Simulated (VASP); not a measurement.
Wanted: the native input for a VASP 6.6.1 run.

| Item | Value |
| --- | --- |
| Task | single point |
| Functional | PBEsol |
| Potentials or basis | VASP PAW PBE potentials, release 64 (Li_sv) |
| Cutoff | 520 eV |
| k mesh | 16 × 16 × 16 |
| Occupations | gaussian, width 0.1 eV |
| Spin | no spin polarisation |
| Dipole correction | no |
| Further INCAR settings | ALGO = Fast; EDIFF = 1e-06; NBANDS = 8 |

The structure of Li lies in POSCAR:

```
Li
1.0
    0.0000000000      2.0922625016      2.0922625016
    2.0922625016      0.0000000000      2.0922625016
    2.0922625016      2.0922625016      0.0000000000
Li
1
Direct
    0.0000000000      0.0000000000      0.0000000000
```

This isn't the form of Li at room conditions, which is bcc.

These files were run (other wordings do the same):

INCAR

```
PREC = Accurate ; ENCUT = 520
EDIFF = 1E-6 ; ISMEAR = 0
SIGMA = 0.1 ; LREAL = F
LASPH = T ; NELM = 80
ALGO = Fast ; ISIF = 2
LWAVE = F ; LCHARG = F
GGA = PS ; NBANDS = 8
```

KPOINTS

```
regular mesh
0
Gamma
  16 16 16
```

Potentials or basis: VASP PAW PBE potentials, release 64 (Li_sv).

Run with:

```bash
$ cat potpaw_PBE.64/Li_sv/POTCAR > POTCAR
$ mpirun -np 1 vasp_std > vasp.out
```

Results of the run:

```yaml
Band_gap_on_the_k_mesh: none (metal or under the smearing width)
```

Run time: 13 s on 1 thread of Intel Xeon 6975P-C, on a shared host, peak memory 0.14 GiB.
